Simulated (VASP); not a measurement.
# Cs2NaCrF6 (R-3m) in VASP: electric field gradients with PBEsol+U

Aim: the electric field gradients of Cs2NaCrF6 with PBEsol+U.

All numbers are computed with VASP 6.6.1; they aren't measurements. Logs are shortened: lines on timing, memory, paths and dates and some standing lists are left out, and cuts for length are marked.

## (1) The cell of the first run

The structure is trigonal, space group R-3m (No. 166). The conventional cell has a = 6.243 Å, b = 6.243 Å, c = 30.000 Å, α = 90.00°, β = 90.00°, γ = 120.00°. Within 4.1 Å of Cs (site symmetry 3m) lie 12 F at 3.10 to 3.18 Å and 4 Cr at 3.79 to 3.84 Å and 3 Na at 4.01 Å. Within 4.1 Å of Cs (site symmetry 3m) lie 12 F at 3.10 to 3.31 Å and 4 Na at 3.62 to 3.65 Å and 3 Cr at 3.92 Å. Cr (site symmetry -3m) has 6 F at 1.93 Å within 2.6 Å. Within 2.5 Å of Cr (site symmetry -3m) lie 6 F at 1.92 Å. Na (site symmetry 3m) has 6 F at 2.25 to 2.34 Å and 1 Cr at 2.91 Å within 3.0 Å. F (site symmetry m) has 1 Cr at 1.93 Å and 1 Na at 2.25 Å and 4 F at 2.70 to 2.75 Å within 2.8 Å. Within 2.5 Å of F (site symmetry m) lie 1 Cr at 1.92 Å and 1 Na at 2.34 Å.

## (2) Electric field gradients, PBEsol+U, collinear spin, ferromagnetic start

INCAR reads:

```
SYSTEM = Cs2NaCrF6
  PREC = Accurate
  ENCUT = 520
  EDIFF = 1E-8
  ISMEAR = -1
  SIGMA = 0.02
  LREAL = Auto
  LASPH = .True.
  NELM = 150
  ALGO = Normal
  ISIF = 2
  LWAVE = .False.
  LCHARG = .False.
  ISPIN = 2
  MAGMOM = 0 0 0 0 3 3 0 0 0 0 0 0 0 0 0 0 0 0 0 0
  LORBIT = 11
  LMAXMIX = 4
  LDAU = .True.
  LDAUTYPE = 2
  LDAUL = -1 2 -1 -1
  LDAUU = 0 2.5 0 0
  LDAUJ = 0 0 0 0
  LDAUPRINT = 1
  GGA = PS
  LEFG = .True.
  NBANDS = 99
  KPAR = 4
```

KPOINTS reads:

```
Automatic mesh
0
Gamma
  4 4 4
  0 0 0
```

POSCAR reads:

```
Cs2NaCrF6
1.0
    3.1215000000      1.8021988653     10.0000000000
   -3.1215000000      1.8021988653     10.0000000000
    0.0000000000     -3.6043977306     10.0000000000
Cs Cr Na F
4 2 2 12
Direct
    0.8719260983      0.8719260983      0.8719260983
    0.1280739017      0.1280739017      0.1280739017
    0.7179384654      0.7179384654      0.7179384654
    0.2820615346      0.2820615346      0.2820615346
    0.0000000000      0.0000000000      0.0000000000
    0.5000000000      0.5000000000      0.5000000000
    0.5971393935      0.5971393935      0.5971393935
    0.4028606065      0.4028606065      0.4028606065
    0.1831943963      0.1831943963      0.7427392707
    0.7427392707      0.1831943963      0.1831943963
    0.1831943963      0.7427392707      0.1831943963
    0.2572607293      0.8168056037      0.8168056037
    0.8168056037      0.8168056037      0.2572607293
    0.8168056037      0.2572607293      0.8168056037
    0.3959343474      0.3959343474      0.8230765751
    0.8230765751      0.3959343474      0.3959343474
    0.3959343474      0.8230765751      0.3959343474
    0.1769234249      0.6040656526      0.6040656526
    0.6040656526      0.6040656526      0.1769234249
    0.6040656526      0.1769234249      0.6040656526
```

Potentials or basis: VASP PAW PBE potentials, release 64 (Cs_sv, Cr_pv, Na_pv, F).

Launch:

```console
$ cat potpaw_PBE.64/Cs_sv/POTCAR potpaw_PBE.64/Cr_pv/POTCAR potpaw_PBE.64/Na_pv/POTCAR potpaw_PBE.64/F/POTCAR > POTCAR
$ mpirun -np 4 vasp_std > vasp.out
```

OUTCAR:

```text
SYSTEM = Cs2NaCrF6
   PREC = Accurate
   ENCUT = 520
   EDIFF = 1E-8
   ISMEAR = -1
   LREAL = Auto
   LASPH = .True.
   NELM = 150
   ISIF = 2
   ISPIN = 2
   LORBIT = 11
   GGA = PS

 ion  position               nearest neighbor table
   1  0.872  0.872  0.872-
   2  0.128  0.128  0.128-
   3  0.718  0.718  0.718-
   4  0.282  0.282  0.282-
   5  0.000  0.000  0.000-  10 1.93  11 1.93  12 1.93  14 1.93  13 1.93   9 1.93
   6  0.500  0.500  0.500-  16 1.92  17 1.92  18 1.92  20 1.92  19 1.92  15 1.92   7 2.91   8 2.91

   7  0.597  0.597  0.597-  12 2.25  14 2.25  13 2.25  16 2.34  17 2.34  15 2.34   6 2.91
   8  0.403  0.403  0.403-  10 2.25  11 2.25   9 2.25  18 2.34  20 2.34  19 2.34   6 2.91
   9  0.183  0.183  0.743-   5 1.93   8 2.25
  10  0.743  0.183  0.183-   5 1.93   8 2.25
  11  0.183  0.743  0.183-   5 1.93   8 2.25
  12  0.257  0.817  0.817-   5 1.93   7 2.25
  13  0.817  0.817  0.257-   5 1.93   7 2.25
  14  0.817  0.257  0.817-   5 1.93   7 2.25
  15  0.396  0.396  0.823-   6 1.92   7 2.34
  16  0.823  0.396  0.396-   6 1.92   7 2.34
  17  0.396  0.823  0.396-   6 1.92   7 2.34
  18  0.177  0.604  0.604-   6 1.92   8 2.34
  19  0.604  0.604  0.177-   6 1.92   8 2.34
  20  0.604  0.177  0.604-   6 1.92   8 2.34

  LATTYP: Found a trigonal (rhomboedric) cell.
 ALAT       =    10.6297546068
 COS(alpha) =     0.8275313370

  Lattice vectors:

 A1 = (   3.1215000000,   1.8021988653,  10.0000000000)
 A2 = (  -3.1215000000,   1.8021988653,  10.0000000000)
 A3 = (   0.0000000000,  -3.6043977306,  10.0000000000)

Analysis of symmetry for initial positions (statically):
=====================================================================
 Subroutine PRICEL returns:
 Original cell was already a primitive cell.

 Routine SETGRP: Setting up the symmetry group for a
 trigonal (rhombohedral) supercell.

 Subroutine GETGRP returns: Found 12 space group operations
 (whereof 12 operations were pure point group operations)
 out of a pool of 12 trial point group operations.

The static configuration has the point symmetry D_3d.

Analysis of symmetry for dynamics (positions and initial velocities):
=====================================================================
 Subroutine PRICEL returns:
 Original cell was already a primitive cell.

 Routine SETGRP: Setting up the symmetry group for a
 trigonal (rhombohedral) supercell.

 Subroutine GETGRP returns: Found 12 space group operations
 (whereof 12 operations were pure point group operations)
[... 2735 lines left out ...]
      0.00000      0.00000     26.15778         0.000000     -0.000000     -0.001151
      0.00000      0.00000      3.84222         0.000000     -0.000000      0.001151
      0.00000      0.00000     21.53815         0.000000     -0.000000      0.015101
      0.00000      0.00000      8.46185         0.000000     -0.000000     -0.015101
      0.00000      0.00000      0.00000         0.000000     -0.000000      0.000000
      0.00000      0.00000     15.00000         0.000000     -0.000000      0.000000
[... 12 lines left out ...]
      0.00000      1.53959     13.85055         0.000000      0.122740     -0.078182
      1.33332     -0.76980     13.85055         0.106296     -0.061370     -0.078182
 -----------------------------------------------------------------------------------
    total drift:                                0.000000      0.000000     -0.000000

  FREE ENERGIE OF THE ION-ELECTRON SYSTEM (eV)
  ---------------------------------------------------
  free  energy   TOTEN  =      -104.1723667630 eV

  energy  without entropy=     -104.1723667630  energy(sigma->0) =     -104.17236676

 Electric field gradients (V/A^2)
---------------------------------------------------------------------
 ion       V_xx      V_yy      V_zz      V_xy      V_xz      V_yz
---------------------------------------------------------------------
   1      -0.519    -0.519     1.038     0.000    -0.000    -0.000
   2      -0.519    -0.519     1.038     0.000     0.000     0.000
   3     -11.748   -11.748    23.496     0.000     0.000     0.000
   4     -11.748   -11.748    23.496    -0.000     0.000     0.000
   5      -0.767    -0.767     1.535    -0.000    -0.000     0.000
   6       1.553     1.553    -3.106     0.000    -0.000    -0.000
[... 12 lines left out ...]
  19     -42.856    34.044     8.812    -0.000    -0.000   -54.460
  20      14.819   -23.631     8.812   -33.299   -47.164    27.230
---------------------------------------------------------------------

 Electric field gradients after diagonalization (V/A^2)
 (convention: |V_zz| > |V_xx| > |V_yy|)
----------------------------------------------------------------------
 ion       V_xx      V_yy      V_zz     asymmetry (V_yy - V_xx)/ V_zz
----------------------------------------------------------------------
   1      -0.519    -0.519     1.038       0.000
   2      -0.519    -0.519     1.038       0.000
   3     -11.748   -11.748    23.496       0.000
   4     -11.748   -11.748    23.496       0.000
   5      -0.767    -0.767     1.535       0.000
   6       1.553     1.553    -3.106       0.000
[... 12 lines left out ...]
  19     -42.856   -34.474    77.330       0.108
  20     -42.856   -34.474    77.330       0.108
----------------------------------------------------------------------

           NMR quadrupolar parameters

 Cq : quadrupolar parameter    Cq=e*Q*V_zz/h
 eta: asymmetry parameters     (V_yy - V_xx)/ V_zz
 Q  : nuclear electric quadrupole moment in mb (millibarn)
----------------------------------------------------------------------
 ion       Cq(MHz)       eta       Q (mb)
----------------------------------------------------------------------
   1       0.003       0.000       1.000
   2       0.003       0.000       1.000
   3       0.057       0.000       1.000
   4       0.057       0.000       1.000
   5       0.004       0.000       1.000
   6      -0.008       0.000       1.000
[... 12 lines left out ...]
  19       0.187       0.108       1.000
  20       0.187       0.108       1.000
----------------------------------------------------------------------

 total charge

# of ion       s       p       d       tot
------------------------------------------
    1        1.844   4.709   0.030   6.582
    2        1.844   4.709   0.030   6.582
    3        1.843   4.706   0.026   6.575
    4        1.843   4.706   0.026   6.575
    5        0.277   6.338   3.962  10.576
    6        0.286   6.352   4.001  10.639
[... 12 lines left out ...]
   19        1.733   4.353   0.000   6.086
   20        1.733   4.353   0.000   6.086
--------------------------------------------------
tot         28.817  95.760   8.075 132.651

 magnetization (x)

# of ion       s       p       d       tot
------------------------------------------
    1        0.000  -0.000   0.000   0.000
    2        0.000  -0.000   0.000   0.000
    3       -0.000  -0.001   0.000  -0.000
    4       -0.000  -0.001   0.000  -0.000
    5        0.014   0.023   2.829   2.866
    6        0.014   0.024   2.825   2.863
[... 12 lines left out ...]
   19       -0.000   0.006   0.000   0.006
   20       -0.000   0.006   0.000   0.006
--------------------------------------------------
tot          0.025   0.112   5.655   5.792
```

OSZICAR:

```text
N       E                     dE             d eps       ncg     rms          rms(c)
DAV:   1     0.175802831201E+04    0.17580E+04   -0.81250E+04  5196   0.162E+03
DAV:   2     0.117918221000E+03   -0.16401E+04   -0.15453E+04  5652   0.428E+02
[... 14 lines left out ...]
DAV:  17    -0.104172367032E+03    0.15156E-05   -0.14751E-05  7029   0.196E-02    0.603E-03
DAV:  18    -0.104172366735E+03    0.29763E-06   -0.31460E-06  7517   0.126E-02    0.335E-03
DAV:  19    -0.104172366770E+03   -0.34797E-07   -0.11551E-06  6951   0.628E-03    0.216E-03
DAV:  20    -0.104172366787E+03   -0.17588E-07   -0.26784E-07  7074   0.281E-03    0.921E-04
DAV:  21    -0.104172366762E+03    0.24816E-07   -0.49245E-08  5855   0.103E-03    0.423E-04
DAV:  22    -0.104172366763E+03   -0.73487E-09   -0.19830E-08  4327   0.600E-04
   1 F= -.10417237E+03 E0= -.10417237E+03  d E =-.160403E-10  mag=     6.0000
```

Wall time 28 min (4 MPI ranks of Intel Xeon Platinum 8559C (Emerald Rapids), shared host); peak memory 1.8 GiB.

What came out:

```yaml
Free_energy: -104.1724 eV
Pressure: 0.3 GPa
Largest_force: 0.146 eV/Å
Band_gap_on_the_k_mesh: 3.56 eV
Net_moment: 6.00 μB per cell
Site_moments: Cs +0.00, -0.00 (each value once); Cr +2.87, +2.86; Na -0.00; F +0.01 μB
Largest_electric_field_gradient_by_atom: Cs +1.0, +23.5 (each value once); Cr +1.5, -3.1; Na +0.5; F +81.4, +77.3 (each value once) V/Å²
Valence_electrons_inside_the_program's_atomic_spheres: Cs 6.58; Cr 10.58, 10.64; Na 6.04; F 6.09
```

Forces in eV/Å, atoms in the order of the input:
```
Cs   0.000  0.000 -0.001
Cs   0.000  0.000  0.001
Cs   0.000  0.000  0.015
Cs   0.000  0.000 -0.015
Cr   0.000  0.000  0.000
Cr   0.000  0.000  0.000
Na   0.000  0.000  0.006
Na   0.000  0.000 -0.006
F    0.000  0.099  0.073
F   -0.086 -0.050  0.073
F    0.086 -0.050  0.073
F    0.086  0.050 -0.073
F    0.000 -0.099 -0.073
F   -0.086  0.050 -0.073
F    0.000 -0.123  0.078
F    0.106  0.061  0.078
F   -0.106  0.061  0.078
F   -0.106 -0.061 -0.078
F    0.000  0.123 -0.078
F    0.106 -0.061 -0.078
```

Stress tensor (GPa, compression positive):
```
0.08 0.00 0.00
0.00 0.08 0.00
0.00 0.00 0.76
```

Electric field gradients, principal values (V/Å²):
```tsv
atom	least	middle	greatest (by size)
1 Cs	-0.519	-0.519	1.038
2 Cs	-0.519	-0.519	1.038
3 Cs	-11.748	-11.748	23.496
4 Cs	-11.748	-11.748	23.496
5 Cr	-0.767	-0.767	1.535
6 Cr	1.553	1.553	-3.106
7 Na	-0.272	-0.272	0.544
8 Na	-0.272	-0.272	0.544
9 F	-40.667	-40.696	81.363
10 F	-40.667	-40.696	81.363
11 F	-40.667	-40.696	81.363
12 F	-40.667	-40.696	81.363
13 F	-40.667	-40.696	81.363
14 F	-40.667	-40.696	81.363
15 F	-34.474	-42.856	77.330
16 F	-34.474	-42.856	77.330
17 F	-34.474	-42.856	77.330
18 F	-34.474	-42.856	77.330
19 F	-34.474	-42.856	77.330
20 F	-34.474	-42.856	77.330
```

Eigenvalues of the final occupation matrices:
```tsv
site	spin	trace	eigenvalues
site 5 d	1	3.41	0.27 0.27 0.96 0.96 0.96
site 5 d	2	0.58	0.06 0.06 0.06 0.21 0.21
site 6 d	1	3.43	0.28 0.28 0.96 0.96 0.96
site 6 d	2	0.60	0.06 0.06 0.06 0.21 0.21
```

Caveat: without QUAD_EFG the Cq values of the log hold for a quadrupole moment of 1 mb, not for the nuclei; the PAW data sets were made with another functional, which shifts forces and pressure a little; spin-orbit coupling is left out, which moves the levels of the heavy elements; only a ferromagnetic start was run, and an antiferromagnetic order may lie lower in energy. A k mesh can miss the band edges.
